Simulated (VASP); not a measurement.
# Nb2SnC (P6_3/mmc) in VASP: further runs

The runs below take Nb2SnC through single point, with PBEsol.

Program: VASP 6.6.1. These are calculated values, not measurements. Logs are shortened: lines on timing, memory, paths and dates and some standing lists are left out, and cuts for length are marked.

**1. The cell of the first run**

It takes space group P6_3/mmc (No. 194, hexagonal). The conventional cell has a = 3.078 Å, b = 3.078 Å, c = 13.340 Å, α = 90.00°, β = 90.00°, γ = 120.00°. Nb (site symmetry 3m) has 3 C at 2.12 Å and 3 Sn at 2.81 Å and 9 Nb at 2.92 to 3.08 Å within 3.1 Å. Within 3.8 Å of Sn (site symmetry -6m2) lie 6 Nb at 2.81 Å and 6 Sn at 3.08 Å and 6 C at 3.78 Å. C (site symmetry -3m) has 6 Nb at 2.12 Å within 2.8 Å.

**2. Single point, PBEsol (13.68 Å³/atom)**

The input, INCAR:

```
SYSTEM = Nb2SnC
ALGO = Normal
EDIFF = 1E-6
ENCUT = 520
GGA = PS
ISIF = 2
ISMEAR = 0
LASPH = .True.
LCHARG = .False.
LREAL = .False.
LWAVE = .False.
NBANDS = 54
NELM = 100
PREC = Accurate
SIGMA = 0.1
```

The input, KPOINTS:

```
k-points
0
Gamma
  12 12 4
  0 0 0
```

The input, POSCAR:

```
Nb2SnC
1.0
    3.0780893693      0.0000000000      0.0000000000
   -1.5390446846      2.6657035889      0.0000000000
    0.0000000000      0.0000000000     13.3403235591
Nb Sn C
4 2 2
Direct
    0.3333333333      0.6666666667      0.0868563745
    0.3333333333      0.6666666667      0.4131436255
    0.6666666667      0.3333333333      0.5868563745
    0.6666666667      0.3333333333      0.9131436255
    0.3333333333      0.6666666667      0.7500000000
    0.6666666667      0.3333333333      0.2500000000
    0.0000000000      0.0000000000      0.0000000000
    0.0000000000      0.0000000000      0.5000000000
```

Potentials or basis: VASP PAW PBE potentials, release 64 (Nb_sv, Sn_d, C).

Run with:

```bash
> cat potpaw_PBE.64/Nb_sv/POTCAR potpaw_PBE.64/Sn_d/POTCAR potpaw_PBE.64/C/POTCAR > POTCAR
> mpirun -np 1 vasp_std > vasp.out
```

OUTCAR:

```text
SYSTEM = Nb2SnC
   EDIFF = 1E-6
   ENCUT = 520
   GGA = PS
   ISIF = 2
   ISMEAR = 0
   LASPH = .True.
   LREAL = .False.
   NELM = 100
   PREC = Accurate

 ion  position               nearest neighbor table
   1  0.333  0.667  0.087-   7 2.12   7 2.12   7 2.12   6 2.81   6 2.81   6 2.81   4 2.92   4 2.92
                             4 2.92
   2  0.333  0.667  0.413-   8 2.12   8 2.12   8 2.12   6 2.81   6 2.81   6 2.81   3 2.92   3 2.92
                             3 2.92
   3  0.667  0.333  0.587-   8 2.12   8 2.12   8 2.12   5 2.81   5 2.81   5 2.81   2 2.92   2 2.92
                             2 2.92
   4  0.667  0.333  0.913-   7 2.12   7 2.12   7 2.12   5 2.81   5 2.81   5 2.81   1 2.92   1 2.92
                             1 2.92
   5  0.333  0.667  0.750-   3 2.81   4 2.81   3 2.81   4 2.81   3 2.81   4 2.81
   6  0.667  0.333  0.250-   1 2.81   2 2.81   1 2.81   2 2.81   1 2.81   2 2.81
   7  0.000  0.000  0.000-   1 2.12   4 2.12   1 2.12   4 2.12   4 2.12   1 2.12
   8  0.000  0.000  0.500-   2 2.12   3 2.12   2 2.12   3 2.12   3 2.12   2 2.12

  LATTYP: Found a hexagonal cell.
 ALAT       =     3.0780893693
 C/A-ratio  =     4.3339623898

  Lattice vectors:

 A1 = (   3.0780893693,   0.0000000000,   0.0000000000)
 A2 = (  -1.5390446846,   2.6657035889,   0.0000000000)
 A3 = (   0.0000000000,   0.0000000000,  13.3403235591)

Analysis of symmetry for initial positions (statically):
=====================================================================
 Subroutine PRICEL returns:
 Original cell was already a primitive cell.

 Routine SETGRP: Setting up the symmetry group for a
 hexagonal supercell.

 Subroutine GETGRP returns: Found 24 space group operations
 (whereof 12 operations were pure point group operations)
 out of a pool of 24 trial point group operations.

The static configuration has the point symmetry D_3d.
 The point group associated with its full space group is D_6h.

Analysis of symmetry for dynamics (positions and initial velocities):
=====================================================================
 Subroutine PRICEL returns:
 Original cell was already a primitive cell.

 Routine SETGRP: Setting up the symmetry group for a
 hexagonal supercell.

 Subroutine GETGRP returns: Found 24 space group operations
 (whereof 12 operations were pure point group operations)
 out of a pool of 24 trial point group operations.

The dynamic configuration has the point symmetry D_3d.
 The point group associated with its full space group is D_6h.

 Subroutine INISYM returns: Found 24 space group operations
 (whereof 12 operations are pure point group operations),
 and found     1 'primitive' translations

----------------------------------------------------------------------------------------

                                     Primitive cell

  volume of cell :     109.4610

  direct lattice vectors                    reciprocal lattice vectors
     3.078089369  0.000000000  0.000000000     0.324876857  0.187567741  0.000000000
    -1.539044685  2.665703589  0.000000000     0.000000000  0.375135482  0.000000000
     0.000000000  0.000000000 13.340323559     0.000000000  0.000000000  0.074960701

  length of vectors
     3.078089369  3.078089369 13.340323559     0.375135482  0.375135482  0.074960701

  position of ions in fractional coordinates (direct lattice)
     0.333333333  0.666666667  0.086856375
     0.333333333  0.666666667  0.413143625
     0.666666667  0.333333333  0.586856375
     0.666666667  0.333333333  0.913143625
     0.333333333  0.666666667  0.750000000
     0.666666667  0.333333333  0.250000000
     0.000000000  0.000000000  0.000000000
     0.000000000  0.000000000  0.500000000

  ion indices of the primitive-cell ions
   primitive index   ion index
                 1           1
                 2           2
                 3           3
                 4           4
                 5           5
                 6           6
                 7           7
                 8           8

----------------------------------------------------------------------------------------

 KPOINTS: k-points

Automatic generation of k-mesh.
 Grid dimensions read from file:
 generate k-points for:   12   12    4

 Generating k-lattice:

  Cartesian coordinates                     Fractional coordinates (reciprocal lattice)
     0.027073071  0.015630645  0.000000000     0.083333333  0.000000000  0.000000000
     0.000000000  0.031261290  0.000000000     0.000000000  0.083333333  0.000000000
     0.000000000  0.000000000  0.018740175     0.000000000  0.000000000  0.250000000

  Length of vectors
     0.031261290  0.031261290  0.018740175

  Shift w.r.t. Gamma in fractional coordinates (k-lattice)
     0.000000000  0.000000000  0.000000000

 Subroutine IBZKPT returns following result:
 ===========================================

 Found     57 irreducible k-points:

 Following reciprocal coordinates:
            Coordinates               Weight
  0.000000  0.000000  0.000000      1.000000
  0.083333  0.000000  0.000000      6.000000
  0.166667  0.000000  0.000000      6.000000
  0.250000  0.000000  0.000000      6.000000
  0.333333  0.000000  0.000000      6.000000
  0.416667  0.000000  0.000000      6.000000
[... 16 lines left out ...]
  0.250000  0.000000  0.250000     12.000000
  0.333333  0.000000  0.250000     12.000000
 [... further k-points ...]
   k-points           NKPTS =     57   k-points in BZ     NKDIM =     57   number of bands    NBANDS=     54
   number of dos      NEDOS =    301   number of ions     NIONS =      8
   total plane-waves  NPLWV =  57600
   dimension x,y,z NGX =    24 NGY =   24 NGZ =  100
   dimension x,y,z NGXF=    48 NGYF=   48 NGZF=  200
   ions per type =               4   2   2
   NGX,Y,Z   is equivalent  to a cutoff of  12.96, 12.96, 12.46 a.u.
   NGXF,Y,Z  is equivalent  to a cutoff of  25.92, 25.92, 24.92 a.u.
 SYSTEM =  Nb2SnC
   PREC   = accura    normal or accurate (medium, high low for compatibility)
   ISTART =      0    job   : 0-new  1-cont  2-samecut
   ICHARG =      2    charge: 1-file 2-atom 10-const
   ISPIN  =      1    spin polarized calculation?
   LNONCOLLINEAR =      F non collinear calculations
   LSORBIT =      F    spin-orbit coupling
   LASPH  =      T    aspherical Exc in radial PAW
   ENCUT  =  520.0 eV  38.22 Ry    6.18 a.u.   5.72  5.72 24.80*2*pi/ulx,y,z
   NELM   =    100;   NELMIN=  2; NELMDL= -5     # of ELM steps
   EDIFF  = 0.1E-05   stopping-criterion for ELM
   LREAL  =      F    real-space projection
[... 7 lines left out ...]
   TEBEG  =    0.0;   TEEND  =   0.0 temperature during run
   PSTRESS=    0.0 pullay stress
   NELECT =      88.0000    total number of electrons
   NUPDOWN=      -1.0000    fix difference up-down
   EMIN   =  10.00;   EMAX   =-10.00  energy-range for DOS
   EFERMI =   0.00;   METHOD = LEGACY
   ISMEAR =     0;   SIGMA  =   0.10  broadening in eV -4-tet -1-fermi 0-gaus
   EFERMI_NEDOS =   21; number of points for ismear=-14 and -15
   IALGO  =     38    algorithm
   IMIX   =      4    mixing-type and parameters
     AMIX     =   0.40;   BMIX     =  1.00
     AMIX_MAG =   1.60;   BMIX_MAG =  1.00
  volume/ion in A,a.u.               =      13.68        92.33
  Fermi-wavevector in a.u.,A,eV,Ry     =   1.522238  2.876613 31.527538  2.317209
  Thomas-Fermi vector in A             =   2.630845
   LORBIT       =      0    0 simple, 1 ext, 2 COOP (PROOUT), +10 PAW based schemes
   GGA     = PS    functional components
   LHFCALC =     F    Hartree Fock is set to
   AEXX    =    0.0000 exact exchange contribution
   IVDW    =     0    specifies the selected vdW correction
   LEPSILON=     F    determine dielectric tensor
   LRPA    =     F    only Hartree local field effects (RPA)
 non-spin polarized calculation
 Gauss-broadening in eV      SIGMA  =   0.10
  energy-cutoff  :      520.00
  volume of cell :      109.46
 maximum number of plane-waves:      2980
 NGX is ok and might be reduce to    24
   NGX = 11   NGY = 11   NGZ = 49

 number of electron      88.0000003 magnetization

 Free energy of the ion-electron system (eV)
  ---------------------------------------------------
  ext. energy  EPLUGINS =         0.00000000
  ---------------------------------------------------
  free energy    TOTEN  =       -74.59961985 eV

  energy without entropy =      -74.58066449  energy(sigma->0) =      -74.59014217

 E-fermi :  13.6940     XC(G=0): -13.1488

 val. band max:       13.6764284880   @ k =   0.3333   0.1667   0.0000
 cond. band min:      13.7025785839   @ k =   0.3333   0.2500   0.5000
 fundamental gap:      0.0261500959
 Fermi energy:        13.6939973265

 k-point     1 :       0.0000    0.0000    0.0000
  band No.  band energies     occupation
      1     -41.3899      2.00000
      2     -41.3893      2.00000
      3     -41.2470      2.00000
      4     -41.2464      2.00000
      5     -18.1131      2.00000
      6     -18.0931      2.00000
[... 46 lines left out ...]
     53      16.7438      0.00000
     54      16.7709      0.00000

 k-point     2 :       0.0833    0.0000    0.0000
  band No.  band energies     occupation
      1     -41.3810      2.00000
      2     -41.3805      2.00000
      3     -41.2423      2.00000
      4     -41.2417      2.00000
      5     -18.0970      2.00000
      6     -18.0787      2.00000
[... 46 lines left out ...]
     53      17.2537      0.00000
     54      17.3917      0.00000

 k-point     3 :       0.1667    0.0000    0.0000
  band No.  band energies     occupation
      1     -41.3563      2.00000
      2     -41.3559      2.00000
      3     -41.2300      2.00000
      4     -41.2295      2.00000
      5     -18.0557      2.00000
      6     -18.0421      2.00000
[... 46 lines left out ...]
     53      17.6342      0.00000
     54      18.0346      0.00000
[... 1084 lines left out ...]
 k-point    23 :       0.2500    0.0000    0.2500
  band No.  band energies     occupation
      1     -41.3212      2.00000
      2     -41.3209      2.00000
      3     -41.2141      2.00000
      4     -41.2139      2.00000
      5     -18.0126      2.00000
      6     -18.0079      2.00000
[... 46 lines left out ...]
     53      16.8621      0.00000
     54      17.2197      0.00000

 k-point    24 :       0.3333    0.0000    0.2500
  band No.  band energies     occupation
      1     -41.2836      2.00000
      2     -41.2834      2.00000
      3     -41.2006      2.00000
      4     -41.2004      2.00000
      5     -18.0219      2.00000
      6     -18.0201      2.00000
[... 46 lines left out ...]
     53      16.4567      0.00000
     54      16.7777      0.00000

 [... further k-points ...]

------------------------ aborting loop because EDIFF is reached ----------------------------------------

  FORCE on cell =-STRESS in cart. coord.  units (eV):
  Direction    XX          YY          ZZ          XY          YZ          ZX
  --------------------------------------------------------------------------------------
  -------------------------------------------------------------------------------------
  Total       20.4188253     20.4188253     20.4296725      0.0000000      0.0000000      0.0000000
  in kB      298.8697026    298.8697026    299.0284726      0.0000000      0.0000000      0.0000000
  external PRESSURE =     298.9226259 kB  Pullay stress =       0.0000000 kB

 VOLUME and BASIS-vectors are now :
 -----------------------------------------------------------------------------
  energy-cutoff  :      520.00
  volume of cell :      109.46
      direct lattice vectors                 reciprocal lattice vectors
     3.078089369  0.000000000  0.000000000     0.324876857  0.187567741  0.000000000
    -1.539044685  2.665703589  0.000000000     0.000000000  0.375135482  0.000000000
     0.000000000  0.000000000 13.340323559     0.000000000  0.000000000  0.074960701

 POSITION                                       TOTAL-FORCE (eV/Angst)
 -----------------------------------------------------------------------------------
     -0.00000      1.77714      1.15869         0.000000     -0.000000     -0.016120
     -0.00000      1.77714      5.51147         0.000000     -0.000000      0.016120
      1.53904      0.88857      7.82885        -0.000000      0.000000     -0.016120
      1.53904      0.88857     12.18163        -0.000000      0.000000      0.016120
     -0.00000      1.77714     10.00524        -0.000000      0.000000      0.000000
      1.53904      0.88857      3.33508         0.000000      0.000000      0.000000
      0.00000      0.00000      0.00000         0.000000      0.000000      0.000000
      0.00000      0.00000      6.67016         0.000000      0.000000      0.000000
 -----------------------------------------------------------------------------------
    total drift:                                0.000000     -0.000000      0.000000

  FREE ENERGIE OF THE ION-ELECTRON SYSTEM (eV)
  ---------------------------------------------------
  free  energy   TOTEN  =       -74.5996198549 eV

  energy  without entropy=      -74.5806644936  energy(sigma->0) =      -74.59014217
```

Run time: 10 min. Hardware: 1 thread of AMD EPYC 7R13, shared host; peak memory 0.38 GiB.

What came out:

- Free energy: -74.5996 eV
- Pressure: 29.9 GPa
- Largest force: 0.016 eV/Å
- Band gap on the k mesh: zero (bands 44 and 45 overlap by 1.79 eV)

Forces in eV/Å, atoms in the order of the input:
```
Nb   0.000  0.000 -0.016
Nb   0.000  0.000  0.016
Nb   0.000  0.000 -0.016
Nb   0.000  0.000  0.016
Sn   0.000  0.000  0.000
Sn   0.000  0.000  0.000
C    0.000  0.000  0.000
C    0.000  0.000  0.000
```

Levels at points of the mesh, in eV from the Fermi level:
```tsv
k point	band 41	band 42	band 43	band 44	band 45	band 46	band 47	band 48
(0.00, 0.00, 0.00)	-0.90	-0.90	-0.86	-0.86	0.54	0.54	0.84	0.84
(0.50, 0.00, 0.00)	-2.74	-2.59	0.47	0.93	1.72	1.85	1.91	1.96
(0.00, 0.00, 0.50)	-0.88	-0.88	-0.88	-0.88	0.68	0.68	0.68	0.68
(0.50, 0.00, 0.50)	-2.66	-2.66	0.89	0.89	1.38	1.38	2.08	2.08
```

Caveat: the cell stands under pressure; the PAW data sets were made with another functional, which shifts forces and pressure a little; spin-orbit coupling is left out, which moves the levels of the heavy elements.

**3. Single point, PBEsol (14.15 Å³/atom)**

This run uses another cell than the first one, of 14.15 Å³/atom.

The input, INCAR:

```
SYSTEM = Nb2SnC
  PREC = Accurate
  ENCUT = 520
  EDIFF = 1E-6
  ISMEAR = 0
  SIGMA = 0.1
  LREAL = .FALSE.
  LASPH = .TRUE.
  NELM = 100
  ALGO = Normal
  ISIF = 2
  LWAVE = .FALSE.
  LCHARG = .TRUE.
  GGA = PS
  LELF = .TRUE.
  LVHAR = .TRUE.
  NBANDS = 54
```

The input, KPOINTS:

```
Automatic mesh
0
G
  12 12 4
  0 0 0
```

The input, POSCAR:

```
Nb2SnC
1.0
    3.1187475373      0.0000000000      0.0000000000
   -1.5593737686      2.7009145953      0.0000000000
    0.0000000000      0.0000000000     13.4377665898
Nb Sn C
4 2 2
Direct
    0.3333333333      0.6666666667      0.0859004261
    0.3333333333      0.6666666667      0.4140995739
    0.6666666667      0.3333333333      0.5859004261
    0.6666666667      0.3333333333      0.9140995739
    0.3333333333      0.6666666667      0.7500000000
    0.6666666667      0.3333333333      0.2500000000
    0.0000000000      0.0000000000      0.0000000000
    0.0000000000      0.0000000000      0.5000000000
```

Potentials or basis: VASP PAW PBE potentials, release 64 (Nb_sv, Sn_d, C).

Run with:

```bash
> cat potpaw_PBE.64/Nb_sv/POTCAR potpaw_PBE.64/Sn_d/POTCAR potpaw_PBE.64/C/POTCAR > POTCAR
> mpirun -np 1 vasp_std > vasp.out
```

It took 12 min on 1 thread of AMD EPYC 7R13, shared host; peak memory 0.39 GiB.

Results (log left out):

| Quantity | Value |
| --- | --- |
| Free energy | -75.1859 eV |
| Pressure | 20.3 GPa |
| Largest force | 0.017 eV/Å |
| Band gap on the k mesh | zero (bands 44 and 45 overlap by 1.77 eV) |

Forces in eV/Å, atoms in the order of the input:
```
Nb   0.000  0.000 -0.017
Nb   0.000  0.000  0.017
Nb   0.000  0.000 -0.017
Nb   0.000  0.000  0.017
Sn   0.000  0.000  0.000
Sn   0.000  0.000  0.000
C    0.000  0.000  0.000
C    0.000  0.000  0.000
```

Stress tensor (GPa, compression positive):
```
20.40  0.00  0.00
 0.00 20.40  0.00
 0.00  0.00 20.24
```

Levels at points of the mesh, in eV from the Fermi level:
| k point | band 41 | band 42 | band 43 | band 44 | band 45 | band 46 | band 47 | band 48 |
| --- | --- | --- | --- | --- | --- | --- | --- | --- |
| (0.00, 0.00, 0.00) | -0.88 | -0.88 | -0.84 | -0.84 | 0.53 | 0.53 | 0.82 | 0.82 |
| (0.50, 0.00, 0.00) | -2.70 | -2.58 | 0.50 | 0.91 | 1.66 | 1.75 | 1.88 | 2.06 |
| (0.00, 0.00, 0.50) | -0.86 | -0.86 | -0.86 | -0.86 | 0.67 | 0.67 | 0.67 | 0.67 |
| (0.50, 0.00, 0.50) | -2.64 | -2.64 | 0.90 | 0.90 | 1.31 | 1.31 | 2.18 | 2.18 |

Caveat: the cell stands under pressure; the PAW data sets were made with another functional, which shifts forces and pressure a little; spin-orbit coupling is left out, which moves the levels of the heavy elements.

(Part 1 of 2 ends here.)

The gap in the log of VASP goes by the Fermi energy; the results here count the filled bands.